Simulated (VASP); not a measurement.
# SrAs4Rh6 (P-6m2) in VASP: single point with r2SCAN

Aim: the single point of SrAs4Rh6 with r2SCAN.

All numbers are computed with VASP 6.6.1; they aren't measurements. Logs are shortened: lines on timing, memory, paths and dates and some standing lists are left out, and cuts for length are marked.

### 1 The cell of the first run

The structure is hexagonal, space group P-6m2 (No. 187). The conventional cell has a = 7.239 Å, b = 7.239 Å, c = 3.839 Å, α = 90.00°, β = 90.00°, γ = 120.00°. Within 4.0 Å of Sr (site symmetry -6m2) lie 6 As at 3.07 Å and 12 Rh at 3.18 to 3.65 Å and 2 Sr at 3.84 Å. Within 3.3 Å of As (site symmetry mm2) lie 6 Rh at 2.47 to 2.58 Å and 2 Sr at 3.07 Å and 2 As at 3.10 Å. As (site symmetry -6m2) has 9 Rh at 2.52 to 2.53 Å within 3.3 Å. Within 3.3 Å of Rh (site symmetry mm2) lie 5 As at 2.52 to 2.58 Å and 6 Rh at 2.87 to 2.93 Å. Within 3.3 Å of Rh (site symmetry mm2) lie 4 As at 2.47 to 2.53 Å and 6 Rh at 2.85 to 2.93 Å and 2 Sr at 3.18 Å.

### 2 Single point, r2SCAN

Input file POSCAR:

```
SrAs4Rh6
1.0
    7.2393334181      0.0000000000      0.0000000000
   -3.6196667091      6.2694466466      0.0000000000
    0.0000000000      0.0000000000      3.8392498891
Sr As Rh
1 4 6
Direct
    0.0000000000      0.0000000000      0.0000000000
    0.8093162982      0.1906837018      0.5000000000
    0.3813674037      0.1906837018      0.5000000000
    0.8093162982      0.6186325963      0.5000000000
    0.3333333333      0.6666666667      0.0000000000
    0.5346561080      0.4653438920      0.0000000000
    0.9306877840      0.4653438920      0.0000000000
    0.5346561080      0.0693122160      0.0000000000
    0.2021411816      0.7978588184      0.5000000000
    0.5957176369      0.7978588184      0.5000000000
    0.2021411816      0.4042823631      0.5000000000
```

Input file INCAR.step1:

```
  PREC = Accurate
  ENCUT = 520
  ISMEAR = -1
  SIGMA = 0.1
  LREAL = False
  LASPH = True
  NELM = 100
  NBANDS = 71
  GGA = PE
  ALGO = Normal
  EDIFF = 1E-4
  LWAVE = True
  LCHARG = False
```

Input file INCAR.step2:

```
  PREC = Accurate
  ENCUT = 520
  EDIFF = 1E-7
  ISMEAR = -1
  SIGMA = 0.1
  LREAL = False
  LASPH = True
  NELM = 100
  ALGO = Normal
  ISIF = 2
  LWAVE = False
  LCHARG = False
  METAGGA = R2SCAN
  LMIXTAU = True
  NBANDS = 71
  ISTART = 1
```

Input file KPOINTS:

```
Automatic mesh
0
Gamma
  5 5 8
```

Potentials or basis: VASP PAW PBE potentials, release 64 (Sr_sv, As, Rh_pv).

Started as:

```sh
$ cat potpaw_PBE.64/Sr_sv/POTCAR potpaw_PBE.64/As/POTCAR potpaw_PBE.64/Rh_pv/POTCAR > POTCAR
$ cp INCAR.step1 INCAR
$ mpirun -np 1 vasp_std > vasp.out
$ cp INCAR.step2 INCAR
$ mpirun -np 1 vasp_std > vasp.out
```

OUTCAR:

```text
PREC = Accurate
   ENCUT = 520
   EDIFF = 1E-7
   ISMEAR = -1
   LREAL = False
   LASPH = True
   NELM = 100
   ISIF = 2
   METAGGA = R2SCAN
   ISTART = 1

 ion  position               nearest neighbor table
   1  0.000  0.000  0.000-   2 3.07   2 3.07   3 3.07   3 3.07   4 3.07   4 3.07  10 3.18  10 3.18
                            11 3.18  11 3.18   9 3.18   9 3.18   8 3.65   8 3.65   6 3.65   6 3.65
   2  0.809  0.191  0.500-  11 2.47  10 2.47   8 2.58   8 2.58   7 2.58   7 2.58   1 3.07   1 3.07

   3  0.381  0.191  0.500-  11 2.47   9 2.47   8 2.58   8 2.58   6 2.58   6 2.58   1 3.07   1 3.07

   4  0.809  0.619  0.500-   9 2.47  10 2.47   7 2.58   7 2.58   6 2.58   6 2.58   1 3.07   1 3.07

   5  0.333  0.667  0.000-   7 2.52   8 2.52   6 2.52   9 2.53   9 2.53  10 2.53  10 2.53  11 2.53
                            11 2.53
   6  0.535  0.465  0.000-   5 2.52   4 2.58   4 2.58   3 2.58   3 2.58   7 2.87   8 2.87  11 2.93
                            11 2.93  10 2.93  10 2.93   1 3.65   1 3.65
   7  0.931  0.465  0.000-   5 2.52   4 2.58   4 2.58   2 2.58   2 2.58   6 2.87   8 2.87   9 2.93
                             9 2.93  11 2.93  11 2.93   1 3.65   1 3.65
   8  0.535  0.069  0.000-   5 2.52   3 2.58   3 2.58   2 2.58   2 2.58   7 2.87   6 2.87   9 2.93
                             9 2.93  10 2.93  10 2.93   1 3.65   1 3.65
   9  0.202  0.798  0.500-   4 2.47   3 2.47   5 2.53   5 2.53  10 2.85  11 2.85   8 2.93   8 2.93
                             7 2.93   7 2.93   1 3.18   1 3.18
  10  0.596  0.798  0.500-   4 2.47   2 2.47   5 2.53   5 2.53   9 2.85  11 2.85   6 2.93   6 2.93
                             8 2.93   8 2.93   1 3.18   1 3.18
  11  0.202  0.404  0.500-   2 2.47   3 2.47   5 2.53   5 2.53  10 2.85   9 2.85   6 2.93   6 2.93
                             7 2.93   7 2.93   1 3.18   1 3.18

  LATTYP: Found a hexagonal cell.
 ALAT       =     7.2393334181
 C/A-ratio  =     0.5303319612

  Lattice vectors:

 A1 = (   7.2393334181,   0.0000000000,   0.0000000000)
 A2 = (  -3.6196667091,   6.2694466466,   0.0000000000)
 A3 = (   0.0000000000,   0.0000000000,   3.8392498891)

Analysis of symmetry for initial positions (statically):
=====================================================================
 Subroutine PRICEL returns:
 Original cell was already a primitive cell.

 Routine SETGRP: Setting up the symmetry group for a
 hexagonal supercell.

 Subroutine GETGRP returns: Found 12 space group operations
 (whereof 12 operations were pure point group operations)
 out of a pool of 24 trial point group operations.

The static configuration has the point symmetry D_3h.

Analysis of symmetry for dynamics (positions and initial velocities):
=====================================================================
 Subroutine PRICEL returns:
 Original cell was already a primitive cell.

 Routine SETGRP: Setting up the symmetry group for a
 hexagonal supercell.

 Subroutine GETGRP returns: Found 12 space group operations
 (whereof 12 operations were pure point group operations)
 out of a pool of 24 trial point group operations.

The dynamic configuration has the point symmetry D_3h.

 Subroutine INISYM returns: Found 12 space group operations
 (whereof 12 operations are pure point group operations),
 and found     1 'primitive' translations

----------------------------------------------------------------------------------------

                                     Primitive cell

  volume of cell :     174.2506

  direct lattice vectors                    reciprocal lattice vectors
     7.239333418  0.000000000  0.000000000     0.138134265  0.079751855  0.000000000
    -3.619666709  6.269446647  0.000000000     0.000000000  0.159503710  0.000000000
     0.000000000  0.000000000  3.839249889     0.000000000  0.000000000  0.260467547

  length of vectors
     7.239333418  7.239333418  3.839249889     0.159503710  0.159503710  0.260467547

  position of ions in fractional coordinates (direct lattice)
     0.000000000  0.000000000  0.000000000
     0.809316298  0.190683702  0.500000000
     0.381367404  0.190683702  0.500000000
     0.809316298  0.618632596  0.500000000
     0.333333333  0.666666667  0.000000000
     0.534656108  0.465343892  0.000000000
     0.930687784  0.465343892  0.000000000
     0.534656108  0.069312216  0.000000000
     0.202141182  0.797858818  0.500000000
     0.595717637  0.797858818  0.500000000
     0.202141182  0.404282363  0.500000000

  ion indices of the primitive-cell ions
   primitive index   ion index
                 1           1
                 2           2
                 3           3
                 4           4
                 5           5
                 6           6
                 7           7
                 8           8
                 9           9
                10          10
                11          11

----------------------------------------------------------------------------------------

 KPOINTS: Automatic mesh

Automatic generation of k-mesh.
 Grid dimensions read from file:
 generate k-points for:    5    5    8

 Generating k-lattice:

  Cartesian coordinates                     Fractional coordinates (reciprocal lattice)
     0.027626853  0.015950371  0.000000000     0.200000000  0.000000000  0.000000000
     0.000000000  0.031900742  0.000000000     0.000000000  0.200000000  0.000000000
     0.000000000  0.000000000  0.032558443     0.000000000  0.000000000  0.125000000

  Length of vectors
     0.031900742  0.031900742  0.032558443

  Shift w.r.t. Gamma in fractional coordinates (k-lattice)
     0.000000000  0.000000000  0.000000000

 Subroutine IBZKPT returns following result:
 ===========================================

 Found     25 irreducible k-points:

 Following reciprocal coordinates:
            Coordinates               Weight
  0.000000  0.000000  0.000000      1.000000
  0.200000 -0.000000  0.000000      6.000000
  0.400000 -0.000000  0.000000      6.000000
  0.200000  0.200000  0.000000      6.000000
  0.400000  0.200000  0.000000      6.000000
  0.000000  0.000000  0.125000      2.000000
[... 16 lines left out ...]
  0.400000 -0.000000  0.500000      6.000000
  0.200000  0.200000  0.500000      6.000000
   k-points           NKPTS =     25   k-points in BZ     NKDIM =     25   number of bands    NBANDS=     71
   number of dos      NEDOS =    301   number of ions     NIONS =     11
   total plane-waves  NPLWV =  87480
   dimension x,y,z NGX =    54 NGY =   54 NGZ =   30
   dimension x,y,z NGXF=   108 NGYF=  108 NGZF=   60
   ions per type =               1   4   6
   NGX,Y,Z   is equivalent  to a cutoff of  12.40, 12.40, 12.99 a.u.
   NGXF,Y,Z  is equivalent  to a cutoff of  24.80, 24.80, 25.98 a.u.
 SYSTEM =  unknown system
   PREC   = accura    normal or accurate (medium, high low for compatibility)
   ISTART =      1    job   : 0-new  1-cont  2-samecut
   ICHARG =      0    charge: 1-file 2-atom 10-const
   ISPIN  =      1    spin polarized calculation?
   LNONCOLLINEAR =      F non collinear calculations
   LSORBIT =      F    spin-orbit coupling
   LASPH  =      T    aspherical Exc in radial PAW
   ENCUT  =  520.0 eV  38.22 Ry    6.18 a.u.  13.46 13.46  7.14*2*pi/ulx,y,z
   NELM   =    100;   NELMIN=  2; NELMDL=  0     # of ELM steps
   EDIFF  = 0.1E-06   stopping-criterion for ELM
   LREAL  =      F    real-space projection
   EDIFFG = 0.1E-05   stopping-criterion for IOM
   NSW    =      0    number of steps for IOM
   IBRION =     -1    ionic relax: 0-MD 1-quasi-New 2-CG
   NFREE  =      0    steps in history (QN), initial steepest desc. (CG)
   ISIF   =      2    stress and relaxation
   ISYM   =      2    0-nonsym 1-usesym 2-fastsym
   POTIM  = 0.5000    time-step for ionic-motion
   TEBEG  =    0.0;   TEEND  =   0.0 temperature during run
   PSTRESS=    0.0 pullay stress
   NELECT =     120.0000    total number of electrons
   NUPDOWN=      -1.0000    fix difference up-down
   EMIN   =  10.00;   EMAX   =-10.00  energy-range for DOS
   EFERMI =   0.00;   METHOD = LEGACY
   ISMEAR =    -1;   SIGMA  =   0.10  broadening in eV -4-tet -1-fermi 0-gaus
   EFERMI_NEDOS =   21; number of points for ismear=-14 and -15
   IALGO  =     38    algorithm
   IMIX   =      4    mixing-type and parameters
     AMIX     =   0.40;   BMIX     =  1.00
     AMIX_MAG =   1.60;   BMIX_MAG =  1.00
  volume/ion in A,a.u.               =      15.84       106.90
  Fermi-wavevector in a.u.,A,eV,Ry     =   1.445697  2.731971 28.436706  2.090039
  Thomas-Fermi vector in A             =   2.563849
   LORBIT       =      0    0 simple, 1 ext, 2 COOP (PROOUT), +10 PAW based schemes
   METAGGA = R2SCAN    functional components
   LHFCALC =     F    Hartree Fock is set to
   AEXX    =    0.0000 exact exchange contribution
   IVDW    =     0    specifies the selected vdW correction
   LEPSILON=     F    determine dielectric tensor
   LRPA    =     F    only Hartree local field effects (RPA)
 non-spin polarized calculation
  energy-cutoff  :      520.00
  volume of cell :      174.25
 maximum number of plane-waves:      4761
 NGX is ok and might be reduce to    54
   NGX = 27   NGY = 27   NGZ = 15

 number of electron     120.0000023 magnetization

 Free energy of the ion-electron system (eV)
  ---------------------------------------------------
  ext. energy  EPLUGINS =         0.00000000
  ---------------------------------------------------
  free energy    TOTEN  =      -226.31643904 eV

  energy without entropy =     -226.14911470  energy(sigma->0) =     -226.23277687

 E-fermi :   9.2819     XC(G=0): -13.1923

 val. band max:        9.2813573693   @ k =   0.2000  -0.0000   0.5000
 cond. band min:       9.2963467010   @ k =   0.4000  -0.0000   0.3750
 fundamental gap:      0.0149893317
 Fermi energy:         9.2818908535

 k-point     1 :       0.0000    0.0000    0.0000
  band No.  band energies     occupation
      1     -38.8028      2.00000
      2     -38.7519      2.00000
      3     -38.7200      2.00000
      4     -38.7200      2.00000
      5     -38.7192      2.00000
      6     -38.7192      2.00000
[... 1765 lines left out ...]
     70      13.9911      0.00000
     71      14.8153      0.00000

 [... further k-points ...]

------------------------ aborting loop because EDIFF is reached ----------------------------------------

  FORCE on cell =-STRESS in cart. coord.  units (eV):
  Direction    XX          YY          ZZ          XY          YZ          ZX
  --------------------------------------------------------------------------------------
  -------------------------------------------------------------------------------------
  Total        0.5467199      0.5467199      0.5999796     -0.0000000     -0.0000000      0.0000000
  in kB        5.0269119      5.0269119      5.5166182     -0.0000000     -0.0000000      0.0000000
  external PRESSURE =       5.1901473 kB  Pullay stress =       0.0000000 kB

 VOLUME and BASIS-vectors are now :
 -----------------------------------------------------------------------------
  energy-cutoff  :      520.00
  volume of cell :      174.25
      direct lattice vectors                 reciprocal lattice vectors
     7.239333418  0.000000000  0.000000000     0.138134265  0.079751855  0.000000000
    -3.619666709  6.269446647  0.000000000     0.000000000  0.159503710  0.000000000
     0.000000000  0.000000000  3.839249889     0.000000000  0.000000000  0.260467547

 POSITION                                       TOTAL-FORCE (eV/Angst)
 -----------------------------------------------------------------------------------
      0.00000      0.00000      0.00000        -0.000000      0.000000     -0.000000
      5.16870      1.19548      1.91962        -0.006616      0.003820     -0.000000
      2.07063      1.19548      1.91962         0.006616      0.003820     -0.000000
      3.61967      3.87848      1.91962         0.000000     -0.007640     -0.000000
     -0.00000      4.17963      0.00000        -0.000000      0.000000     -0.000000
      2.18616      2.91745      0.00000         0.003093     -0.001786      0.000000
      5.05317      2.91745      0.00000        -0.003093     -0.001786      0.000000
      3.61967      0.43455      0.00000        -0.000000      0.003571      0.000000
     -1.42462      5.00213      1.91962        -0.010974      0.006336     -0.000000
      1.42462      5.00213      1.91962         0.010974      0.006336     -0.000000
      0.00000      2.53463      1.91962         0.000000     -0.012671     -0.000000
 -----------------------------------------------------------------------------------
    total drift:                               -0.000001      0.000001      0.000000

  FREE ENERGIE OF THE ION-ELECTRON SYSTEM (eV)
  ---------------------------------------------------
  free  energy   TOTEN  =      -226.3164390444 eV

  energy  without entropy=     -226.1491146986  energy(sigma->0) =     -226.23277687
```

Wall time 52 min (1 thread of Intel Xeon 8259CL, shared host); peak memory 0.48 GiB.

What came out:

| Item | Value |
| --- | --- |
| Free energy | -226.3164 eV |
| Pressure | 0.5 GPa |
| Largest force | 0.013 eV/Å |
| Band gap on the k mesh | zero (bands 60 and 61 overlap by 0.80 eV) |

Forces on the atoms (eV/Å):
```
Sr   0.000  0.000  0.000
As  -0.007  0.004  0.000
As   0.007  0.004  0.000
As   0.000 -0.008  0.000
As   0.000  0.000  0.000
Rh   0.003 -0.002  0.000
Rh  -0.003 -0.002  0.000
Rh   0.000  0.004  0.000
Rh  -0.011  0.006  0.000
Rh   0.011  0.006  0.000
Rh   0.000 -0.013  0.000
```

Caveat: the PAW data sets were made with another functional, which shifts forces and pressure a little.
